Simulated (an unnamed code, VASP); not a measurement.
# MgO (Periclase) in two plane-wave programs

One calculation is typed for both programs; each brings its own data sets and cutoff. How far apart do they land?

Main program and level: unnamed code; plane waves, with VASP 6.6.1 beside it; band structure at HSE06 and band structure at HSEsol.

The database entry behind the starting cell differs from later determinations by our own check (about 0.1 % long), so it need not match the best structure at ambient conditions.

## Step 1: Set-up

The structure is cubic, space group Fm-3m (No. 225). The conventional cell has a = 4.217 Å, b = 4.217 Å, c = 4.217 Å, α = 90.00°, β = 90.00°, γ = 90.00°. Nearest to Mg lie 6 O at 2.11 Å. Nearest to O lie 6 Mg at 2.11 Å. Farther neighbours and most contacts between anions are not listed.

Structure file:

```cif
data_structure
_symmetry_space_group_name_H-M 'Fm-3m'
_symmetry_Int_Tables_number 225
_cell_length_a 4.2170
_cell_length_b 4.2170
_cell_length_c 4.2170
_cell_angle_alpha 90.000
_cell_angle_beta 90.000
_cell_angle_gamma 90.000
_cell_volume 74.99
loop_
_atom_site_label
_atom_site_type_symbol
_atom_site_symmetry_multiplicity
_atom_site_Wyckoff_symbol
_atom_site_fract_x
_atom_site_fract_y
_atom_site_fract_z
_atom_site_occupancy
Mg1 Mg 4 a 0.00000 0.00000 0.00000 1
O1 O 4 b 0.50000 0.00000 0.00000 1
```

## Step 2: VASP: band structure, HSE06

Levels along a path test the potential and the projectors away from the mesh points.

Lines of VASP's logs that name or quote its potential files are left out.

Input file INCAR:

```
SYSTEM = MgO
PREC = Accurate
ENCUT = 520
EDIFF = 1E-06
NELM = 100
ISMEAR = 0
SIGMA = 0.02
LREAL = .FALSE.
ALGO = Normal
LHFCALC = .TRUE.
AEXX = 0.25
GGA = PE
HFSCREEN = 0.2
LASPH = .TRUE.
NBANDS = 10
PRECFOCK = Fast
LORBIT = 11
LWAVE = .FALSE.
LCHARG = .FALSE.
KPAR = 4
```

Input file POSCAR:

```
MgO
1.0
    0.0000000000      2.1085000000      2.1085000000
    2.1085000000      0.0000000000      2.1085000000
    2.1085000000      2.1085000000      0.0000000000
Mg O
1 1
Direct
    0.0000000000      0.0000000000      0.0000000000
    0.5000000000      0.5000000000      0.5000000000
```

Input file KPOINTS:

```
Automatic mesh
0
Gamma
6 6 6
0 0 0
```

Input file KPOINTS_OPT:

```
Line mode
6
Line-mode
Reciprocal
  0.00000000   0.00000000   0.00000000 GAMMA
  0.50000000   0.00000000   0.50000000 X

  0.50000000   0.00000000   0.50000000 X
  0.50000000   0.25000000   0.75000000 W

  0.50000000   0.25000000   0.75000000 W
  0.37500000   0.37500000   0.75000000 K

  0.37500000   0.37500000   0.75000000 K
  0.00000000   0.00000000   0.00000000 GAMMA

  0.00000000   0.00000000   0.00000000 GAMMA
  0.50000000   0.50000000   0.50000000 L

  0.50000000   0.50000000   0.50000000 L
  0.62500000   0.25000000   0.62500000 U

  0.62500000   0.25000000   0.62500000 U
  0.50000000   0.25000000   0.75000000 W

  0.50000000   0.25000000   0.75000000 W
  0.50000000   0.50000000   0.50000000 L

  0.50000000   0.50000000   0.50000000 L
  0.37500000   0.37500000   0.75000000 K

  0.62500000   0.25000000   0.62500000 U
  0.50000000   0.00000000   0.50000000 X
```

The projector-augmented-wave data sets are Mg and O (PBE family, release 64).

Run with:

```
$ mpirun -np 4 vasp_std
```

Numbers of over 12 decimals in the logs are rounded to 6 here.

Output:

```text
[banner, memory and clock lines left out]
running    4 mpi-ranks, on    1 nodes
 distrk:  each k-point on    1 cores,    4 groups
 distr:  one band on    1 cores,    1 groups

 POSCAR found type information on POSCAR MgO
 POSCAR found :  2 types and       2 ions
 LDA part: xc-table for (Slater+PW92), standard interpolation
 found WAVECAR, reading the header
 POSCAR, INCAR and KPOINTS ok, starting setup
 FFT: planning ... GRIDC
 FFT: planning ... GRID_SOFT
 FFT: planning ... GRID
 reading WAVECAR
 the WAVECAR file was read successfully
 initial charge from wavefunction
 entering main loop
       N       E                     dE             d eps       ncg     rms          rms(c)
DAV:   1    -0.142293314050E+02   -0.14229E+02   -0.33722E-01   320   0.405E+00    0.288E-01
DAV:   2    -0.142306708568E+02   -0.13395E-02   -0.24780E-03   338   0.435E-01    0.202E-01
DAV:   3    -0.142302046123E+02    0.46624E-03   -0.41850E-04   332   0.127E-01    0.129E-01
DAV:   4    -0.142300610809E+02    0.14353E-03   -0.58501E-05   326   0.734E-02    0.786E-02
DAV:   5    -0.142300090003E+02    0.52081E-04   -0.18801E-05   324   0.536E-02    0.447E-02
DAV:   6    -0.142299920379E+02    0.16962E-04   -0.67046E-06   324   0.313E-02    0.256E-02
DAV:   7    -0.142299865356E+02    0.55023E-05   -0.22727E-06   324   0.169E-02    0.151E-02
DAV:   8    -0.142299847349E+02    0.18007E-05   -0.86965E-07   160   0.102E-02    0.905E-03
DAV:   9    -0.142299841259E+02    0.60900E-06   -0.33956E-07   162   0.703E-03
   1 F= -.14229984E+02 E0= -.14229984E+02  d E =-.119449E-52
 Start KPOINTS_OPT (optional k-point list driver)
k-point batch [1-16\60]
       N       E                     dE             ncg
DAV:   1    -0.470217866838E+02   -0.52175E+04      384
DAV:   2    -0.507220118426E+03   -0.46020E+03      370
DAV:   3    -0.521301872271E+03   -0.14082E+02      368
DAV:   4    -0.521409431741E+03   -0.10756E+00      358
DAV:   5    -0.521409693552E+03   -0.26181E-03      364
DAV:   6    -0.521409694455E+03   -0.90256E-06      364
[...]
k-point batch [49-60\60]
       N       E                     dE             ncg
DAV:   1     0.144515482996E+04   -0.45513E+04      264
DAV:   2     0.107072855667E+04   -0.37443E+03      294
DAV:   3     0.105850853890E+04   -0.12220E+02      276
DAV:   4     0.105840851163E+04   -0.10003E+00      278
DAV:   5     0.105840828016E+04   -0.23147E-03      282
DAV:   6     0.105840827933E+04   -0.82666E-06      280
```

From OUTCAR (step 2):

```text
ion  position               nearest neighbor table
   1  0.000  0.000  0.000-   2 2.11   2 2.11   2 2.11   2 2.11   2 2.11   2 2.11
   2  0.500  0.500  0.500-   1 2.11   1 2.11   1 2.11   1 2.11   1 2.11   1 2.11

  LATTYP: Found a face centered cubic cell.
 ALAT       =     4.2170000000

 Subroutine GETGRP returns: Found 48 space group operations
 (whereof 48 operations were pure point group operations)

The static configuration has the point symmetry O_h .

 Found     16 irreducible k-points:

   k-points           NKPTS =     16   k-points in BZ     NKDIM =    216   number of bands    NBANDS=     10

   dimension x,y,z NGX =    24 NGY =   24 NGZ =   24
   dimension x,y,z NGXF=    48 NGYF=   48 NGZF=   48

   ENCUT  =  520.0 eV  38.22 Ry    6.18 a.u.   5.54  5.54  5.54*2*pi/ulx,y,z

   NELECT =       8.0000    total number of electrons

 k-points in reciprocal lattice and weights: Automatic mesh
   0.00000000  0.00000000  0.00000000       0.005
   0.16666667  0.00000000  0.00000000       0.037
   0.33333333  0.00000000  0.00000000       0.037
   0.50000000  0.00000000  0.00000000       0.019
   0.16666667  0.16666667  0.00000000       0.028
   0.33333333  0.16666667  0.00000000       0.111
   0.50000000  0.16666667  0.00000000       0.111
  -0.33333333  0.16666667  0.00000000       0.111
  -0.16666667  0.16666667  0.00000000       0.056
[...]
-0.33333333  0.33333333  0.16666667       0.111
  -0.33333333  0.50000000  0.16666667       0.056

  exchange ACFDT corr.  =         0.00000000  see jH, gK, PRB 81, 115126

 average (electrostatic) potential at core
       1 -30.8119       2 -63.4412

 E-fermi :   2.1151

 k-point     1 :       0.0000    0.0000    0.0000
  band No.  band energies     occupation
      1     -16.9055      2.00000
      2       1.9024      2.00000
      3       1.9024      2.00000
      4       1.9024      2.00000
      5       8.3261      0.00000
      6      19.6560      0.00000
      7      19.6560      0.00000
      8      19.6560      0.00000
      9      23.5726      0.00000
    ...

 k-point     2 :       0.1667    0.0000    0.0000
  band No.  band energies     occupation
      1     -16.6099      2.00000
      2       0.3398      2.00000
      3       1.7136      2.00000
      4       1.7136      2.00000
      5       9.7933      0.00000
      6      17.3040      0.00000
      7      20.2603      0.00000
      8      20.2603      0.00000
      9      24.2102      0.00000
    ...

 k-point     3 :       0.3333    0.0000    0.0000
  band No.  band energies     occupation
      1     -15.9472      2.00000
      2      -1.9899      2.00000
      3       1.3601      2.00000
      4       1.3601      2.00000
      5      11.3695      0.00000
      6      16.3037      0.00000
      7      20.4818      0.00000
      8      20.4818      0.00000
      9      24.9733      0.00000
    ...

  energy-cutoff  :      520.00
  volume of cell :       18.75
      direct lattice vectors                 reciprocal lattice vectors
     0.000000000  2.108500000  2.108500000    -0.237135404  0.237135404  0.237135404
     2.108500000  0.000000000  2.108500000     0.237135404 -0.237135404  0.237135404
     2.108500000  2.108500000  0.000000000     0.237135404  0.237135404 -0.237135404

 POSITION                                       TOTAL-FORCE (eV/Angst)
 -----------------------------------------------------------------------------------
      0.00000      0.00000      0.00000        -0.000000     -0.000000      0.000000
      2.10850      2.10850      2.10850         0.000000      0.000000     -0.000000
 -----------------------------------------------------------------------------------
    total drift:                               -0.000073     -0.000098     -0.000098

  FREE ENERGIE OF THE ION-ELECTRON SYSTEM (eV)
  ---------------------------------------------------
  free  energy   TOTEN  =       -14.2299841259 eV

  energy  without entropy=      -14.2299841259  energy(sigma->0) =      -14.22998413

 total charge
# of ion       s       p       d       tot
------------------------------------------
    1        0.143   0.176   0.077   0.396
    2        1.546   3.583   0.000   5.129
--------------------------------------------------
tot          1.689   3.759   0.077   5.526

[... 3 further parts left out ...]
```

## Step 3: unnamed code: band structure, HSE06

The unnamed code runs on its default PAW (the set named soft_2) files.

The same cell, functional, mesh and smearing now go to the unnamed code, which takes its cutoff from its data sets.

Input file input.yaml:

```yaml
crystal:
  lattice:
    - [0.0, 2.1085, 2.1085]
    - [2.1085, 0.0, 2.1085]
    - [2.1085, 2.1085, 0.0]
  atoms:
    - { symbol: Mg, position: [0.0, 0.0, 0.0] }
    - { symbol: O, position: [0.5, 0.5, 0.5] }
hamiltonian:
  xc: { exchange: pbe, correlation: pbe, exx: { coeff: 0.25, omega: 0.2 } }
  pseudopotentials: { kind: paw }
kpoints:
  mp_grid: { grid: [6, 6, 6] }
  band_path:
    path:
      - [0.0, 0.0, 0.0]
      - [0.5, 0.0, 0.5]
      - [0.5, 0.2, 0.7]
      - [0.4, 0.35, 0.75]
      - [0.15, 0.15, 0.3]
      - [0.2, 0.2, 0.2]
      - [0.55, 0.4, 0.55]
      - [0.6, 0.25, 0.65]
      - [0.5, 0.25, 0.75]
      - [0.5, 0.5, 0.5]
      - [0.375, 0.375, 0.75]
      - [0.5, 0.0, 0.5]
    npoints: 1
scf:
  occupations: { method: gaussian, width: 0.02 }
  n_extra_bands: 7
output:
  forces: true
  stress: true
  eigenvalues: true
```

Run with:

```
$ dft run input.yaml --threads 4 --pin off --max-ram 9216MiB --backend cpu --events-out ev --progress --plain --runs-dir out
```

Output:

```text
Warning: output.stress: scf.convergence.dr2_threshold = 1e-7 eV (the SCF's general default) is looser than the 2e-10 eV advised for a printed stress (1e-10 eV for each atom of the cell: 2). What an SCF threshold leaves in a stress goes as its square root, and in the free energy as the threshold itself, and one threshold admits the most on a small cell: [figures from the program's tests cut] Set scf.convergence.dr2_threshold to 2e-10 eV or tighter. The threshold is an SCF's pass mark: one that does not reach it within its budget of iterations ends unconverged, or closes short of it on a stop that the run arms, and scf.convergence.dr2_threshold's page says what that costs each kind of run
Warning: output.stress: scf.exx.energy_threshold = 1e-6 eV is looser than the 2e-8 eV advised for a stress under a hybrid functional (1e-8 eV for each atom of the cell: 2). Every SCF of the exchange loop can meet its threshold on dr2 while the loop round them stops early: no threshold on dr2 bounds what that leaves in the stress. Set scf.exx.energy_threshold to 2e-8 eV or tighter. The threshold is the loop's pass mark: a loop that does not reach it within its budget of cycles ends unconverged, and scf.exx.energy_threshold's page has the law
scf.n_extra_bands = 7 over 8 filled bands (N_el = 16.0): the run solves 15 bands
Engine: dft, x86_64-unknown-linux-gnu
Pseudopotentials: kind: paw
Pseudopotential: Mg, paw, valence charge 10, recommended cutoff 420 eV (normal), Mg.paw
Pseudopotential: O, paw, valence charge 6, recommended cutoff 420 eV (normal), O.paw
Functional definition: unnamed
  parameter a_1 = 0.25
  parameter omega_1 = 0.2/angstrom
  exchange = pbe_x + (-a_1)*pbe_x_sr(omega_1) + a_1*exact_x_sr(omega_1)
  correlation = pbe_c
Crystal: 2 atoms, lattice volume = 18.748 Å³
Basis set: ecut = 420 eV, 339 PW (Γ), exchange–correlation on 40×40×40 points (8 copies of the dense FFT grid, shifted against one another)
Bands: 15, of which v1, the nominal top of the filled ones, is band 8 counted from 1 (7 counted from 0)
Symmetry: 48 space group operations
Space group: Fm-3m (ITA 225), of the structure as read, at distance tolerance 2.7e-5 Å
k-points: 16 of 216
Non-local potential: Mg, projectors of the file, l = 0: 3, l = 1: 2, l = 2: 1
Non-local potential: O, projectors of the file, l = 0: 2, l = 1: 2, l = 2: 1
PAW form: soft (Blöchl's): semilocal exchange-correlation on the pseudo side does not see the compensation charge
PAW frozen core: Mg, regenerated for the run's functional, and the local potential with it (the file was generated under x = pbe(κ = 0.804, μ = 0.219515), c = pbe(β = 0.066725))
PAW frozen core: O, regenerated for the run's functional, and the local potential with it (the file was generated under x = pbe(κ = 0.804, μ = 0.219515), c = pbe(β = 0.066725))
PAW one-centre angular grid: Mg, 110 points (default); XC on 96 Gauss nodes
PAW one-centre angular grid: O, 110 points (default); XC on 96 Gauss nodes
Initial density: superposition of atomic densities (neutral atoms: chi_scale 0, normalization atom), corrected by the library's trained network
Initial wavefunctions: pseudopotential atomic-orbital guess
Functional: x = pbe(κ = 0.804, μ = 0.219515), c = pbe(β = 0.066725), warm-up for x = pbe(κ = 0.804, μ = 0.219515) + 0.25 (exact − pbe) at short range (hse, ω = 0.2 Å⁻¹), c = pbe(β = 0.066725)
SCF iter   1: F=—  HF=-2494.133073 eV  |F-HF|=—  |Δ(HF+E_count)|=         —  Δρ=6.11e-4  dr2=1.97e-5  ethr=1.77e-3  ⟨swp⟩=2.1  Hψ=1563  notcnv=0
preconditioner: auto → none  [insulator: Δε(μ)=4.706 eV  Ē_g=22.615 eV  σ=0.020 eV  W_gap=1.00  n_scr=8 (ndim 8)  ℏωp=24.3 eV  f_vac=0.000  D(μ)=0.00/eV (n_scr^D=0)]
SCF iter   2: F=-2494.133226 eV  HF=-2494.133187 eV  |F-HF|=3.88e-5  |Δ(HF+E_count)|=   1.14e-4  Δρ=2.94e-4  dr2=3.50e-6  ethr=1.23e-7  ⟨swp⟩=3.4  Hψ=451  notcnv=0  defer=2
SCF 1 stopped early in 2 iterations: F = -2494.133226 eV  dr2 = 3.50e-6
  greatest PAW one-centre occupation: 1.000 electrons in one spin orbital (limit 2), on the Mg atom at site 0 (counted from 0), in its partial waves of l = 0
Initial density: handed on by an earlier stage of this run
Initial wavefunctions: those handed on with the density
Functional: x = pbe(κ = 0.804, μ = 0.219515) + 0.25 (exact − pbe) at short range (hse, ω = 0.2 Å⁻¹), c = pbe(β = 0.066725)
Exchange kernel: α = 0.2500, screened, ω = 0.2000 Å⁻¹, Wigner–Seitz truncation, v(0) = 1118.4700 eV·Å³, q-mesh 6×6×6, nearest image of the exchange supercell L = 17.89 Å, pair-density grid 12×12×12, without the augmentation charges, whose exchange is taken in its separable form by FFT convolution over the k-point mesh (sized by the pseudopotential files, 18×18×18 at the most), smooth part of the exact exchange by density-matrix convolution
Frozen-core exchange: fock
SCF iter   1: F=—  HF=-2494.350120 eV  |F-HF|=—  |Δ(HF+E_count)|=         —  Δρ=7.77e-3  dr2=5.75e-3  ethr=2.19e-7  ⟨swp⟩=6.1  Hψ=1138  notcnv=0
preconditioner: auto → none  [insulator: Δε(μ)=6.431 eV  Ē_g=25.277 eV  σ=0.020 eV  W_gap=1.00  n_scr=8 (ndim 8)  ℏωp=24.3 eV  f_vac=0.000  D(μ)=0.00/eV (n_scr^D=0)]
SCF iter   2: F=—  HF=-2494.347832 eV  |F-HF|=—  |Δ(HF+E_count)|=   2.29e-3  Δρ=3.80e-3  dr2=1.20e-3  ethr=2.19e-7  ⟨swp⟩=3.1  Hψ=528  notcnv=0
SCF iter   3: F=—  HF=-2494.350745 eV  |F-HF|=—  |Δ(HF+E_count)|=   2.91e-3  Δρ=1.52e-3  dr2=4.85e-4  ethr=2.19e-7  ⟨swp⟩=3.7  Hψ=608  notcnv=0
SCF iter   4: F=—  HF=-2494.350627 eV  |F-HF|=—  |Δ(HF+E_count)|=   1.18e-4  Δρ=6.63e-4  dr2=7.61e-5  ethr=2.19e-7  ⟨swp⟩=3.9  Hψ=565  notcnv=0
iter 5 solved again at ethr=4.47e-9 eV; its pass at ethr=2.19e-7 eV (dr2=7.14e-7 eV) is discarded
SCF iter   5: F=—  HF=-2494.350607 eV  |F-HF|=—  |Δ(HF+E_count)|=   1.95e-5  Δρ=9.29e-5  dr2=4.08e-6  ethr=4.47e-9  ⟨swp⟩=2.8  Hψ=840  notcnv=0
SCF iter   6: F=-2494.350625 eV  HF=-2494.350630 eV  |F-HF|=4.16e-6  |Δ(HF+E_count)|=   2.22e-5  Δρ=9.93e-5  dr2=2.12e-6  ethr=4.34e-9  ⟨swp⟩=3.1  Hψ=442  notcnv=0
SCF 2 stopped early in 6 iterations: F = -2494.350625 eV  dr2 = 2.12e-6
hybrid outer 1: dexx = +3.412e-3 eV, tail = 3.66e-5 eV
Exchange kernel: α = 0.2500, screened, ω = 0.2000 Å⁻¹, Wigner–Seitz truncation, v(0) = 1118.4700 eV·Å³, q-mesh 6×6×6, nearest image of the exchange supercell L = 17.89 Å, pair-density grid 12×12×12, without the augmentation charges, whose exchange is taken in its separable form by FFT convolution over the k-point mesh (sized by the pseudopotential files, 18×18×18 at the most), smooth part of the exact exchange by density-matrix convolution
Frozen-core exchange: fock
SCF iter   1: F=—  HF=-2494.350596 eV  |F-HF|=—  |Δ(HF+E_count)|=         —  Δρ=7.62e-5  dr2=9.50e-7  ethr=1.15e-6  ⟨swp⟩=2.4  Hψ=486  notcnv=0
preconditioner: auto → none  [insulator: Δε(μ)=6.470 eV  Ē_g=25.262 eV  σ=0.020 eV  W_gap=1.00  n_scr=8 (ndim 8)  ℏωp=24.3 eV  f_vac=0.000  D(μ)=0.00/eV (n_scr^D=0)]
SCF iter   2: F=—  HF=-2494.350596 eV  |F-HF|=—  |Δ(HF+E_count)|=   3.20e-7  Δρ=1.56e-5  dr2=3.98e-8  ethr=5.78e-9  ⟨swp⟩=3.1  Hψ=461  notcnv=0
SCF iter   3: F=—  HF=-2494.350596 eV  |F-HF|=—  |Δ(HF+E_count)|=   1.57e-7  Δρ=1.27e-5  dr2=2.25e-8  ethr=8.96e-11  ⟨swp⟩=3.8  Hψ=639  notcnv=0
SCF iter   4: F=-2494.350596 eV  HF=-2494.350596 eV  |F-HF|=1.41e-11  |Δ(HF+E_count)|=   7.44e-9  Δρ=7.96e-7  dr2=2.74e-10  ethr=8.96e-11  ⟨swp⟩=3.0  Hψ=419  notcnv=0
SCF 3 converged in 4 iterations: F = -2494.350596 eV  dr2 = 2.74e-10
  Residual-converged pass: ⟨swp⟩=2.8  Hψ=383  notcnv=0  max |occ|·‖R‖ = 2.3e-6 eV (tolerance 2.4e-6 eV)  dr2=2.73e-10  dr2_onsite=1.42e-11  max |Δocc| = 0.0e0
hybrid outer 2: dexx = +1.272e-7 eV, tail = 9.01e-9 eV, Δε = 3.62e-3 eV (about 1.26e-4 eV left of the loop's levels)
NSCF: frozen V_eff on 12 k-points
hybrid SCF converged: 2 outer / 10 inner (+2 warm-up), last move |dexx| = 1.27e-7 eV, tail = 9.01e-9 eV
Stability not checked: this state was not tested for a lower state beside it, because the functional holds exact exchange (a hybrid, or Hartree-Fock), whose exchange loop this test does not read (fock_operator; see scf.lower_state_search)
Free energy (F): -2494.350596 eV
Frozen-core exchange: fock
Harris-Foulkes:  -2494.350596 eV  (|F-HF|=1.41e-11)
Internal energy: -2494.350596 eV  (E = F + TS)
E sigma→0 (E₀):  -2494.350596 eV
Fermi energy:    10.060569 eV
--- Per-component energies (eV) ---
  E_band       = -340.959756
  E_kinetic    = 256.731427
  E_local      = -1604.968243  (includes V_loc(G=0)·N_el)
  E_nonlocal   = 141.074231
  E_hartree    = 556.112660
  E_xc         = -84.717838
  E_vxc        = -107.597359  (∫ρ·V_xc dr)
  E_exx        = -71.731357  (= α·E_x^exact, valence–valence)
  E_paw        = -398.935543  (= ΣΔE_a)
  E_vpaw       = 5.035082  (= ΣTr[D̂ρ^β])
  E_aug_tail   = 0.002497  (compensation charges beyond the density's cutoff)
  E_ewald      = -1287.856876
  E_core_change = -0.061555  (= ΣΔE_core)
  E_smearing   = -0.000000  (= −TS)
  E_closure    = 0.000000  (closes the sum)
  Σ components = -2494.350596   (vs F -2494.350596, Δ=0.00e0)
--- Forces (eV/Å), atoms counted from 1 ---
  atom   1  Mg    -0.00000000     0.00000000     0.00000000
  atom   2  O      0.00000000    -0.00000000    -0.00000000
  max |Σ_I F_I| component: 1.72e-29 eV/Å
--- Stress (GPa, compression-positive) ---
       -1.828091       0.000000       0.000000
       -0.000000      -1.828091       0.000000
        0.000000      -0.000000      -1.828091
  P = ⅓ Tr σ = -1.8281 GPa (-18.281 kbar)
--- Band table (eV; the first three rows and the last of 16) ---
  k-point 0: bands = [... 4 lower, -11.9716, 6.8261, 6.8261, 6.8261, 13.2950, 24.6122, 24.6122, 24.6122, ... 3 higher]
  k-point 1: bands = [... 4 lower, -11.6668, 5.2705, 6.6376, 6.6376, 14.7572, 22.2462, 25.2185, 25.2185, ... 3 higher]
  k-point 2: bands = [... 4 lower, -10.9863, 2.9475, 6.2852, 6.2852, 16.3292, 21.2512, 25.4703, 25.4703, ... 3 higher]
  k-point 15: bands = [... 4 lower, -10.3175, 3.0505, 4.4456, 5.0465, 19.2648, 20.2704, 21.4590, 25.5599, ... 3 higher]
```

Elapsed: 9.3 s, on 4 threads of AMD EPYC 9R14 (Zen 4), shared host; peak memory 0.61 GiB.

Reading the cycles: dr2 is the Hartree energy of the density residual (eV), the measure of convergence; HF is the Harris–Foulkes estimate of the energy, which meets the free energy F at convergence.

(Continued in part 2 of 2.)

[Lines on the potential files, build, host, timing and source positions are cut from VASP's logs without a mark.]

[Logs are printed without paths, hosts, clocks, repeated set-up lines and the standing remarks that a program may print on its own settings, such as how far it seeks lower states.]

[Hosts, paths, dates, database ids (printed as entryN), source tags and the programs' standing remarks are cut or masked in the printed files.]
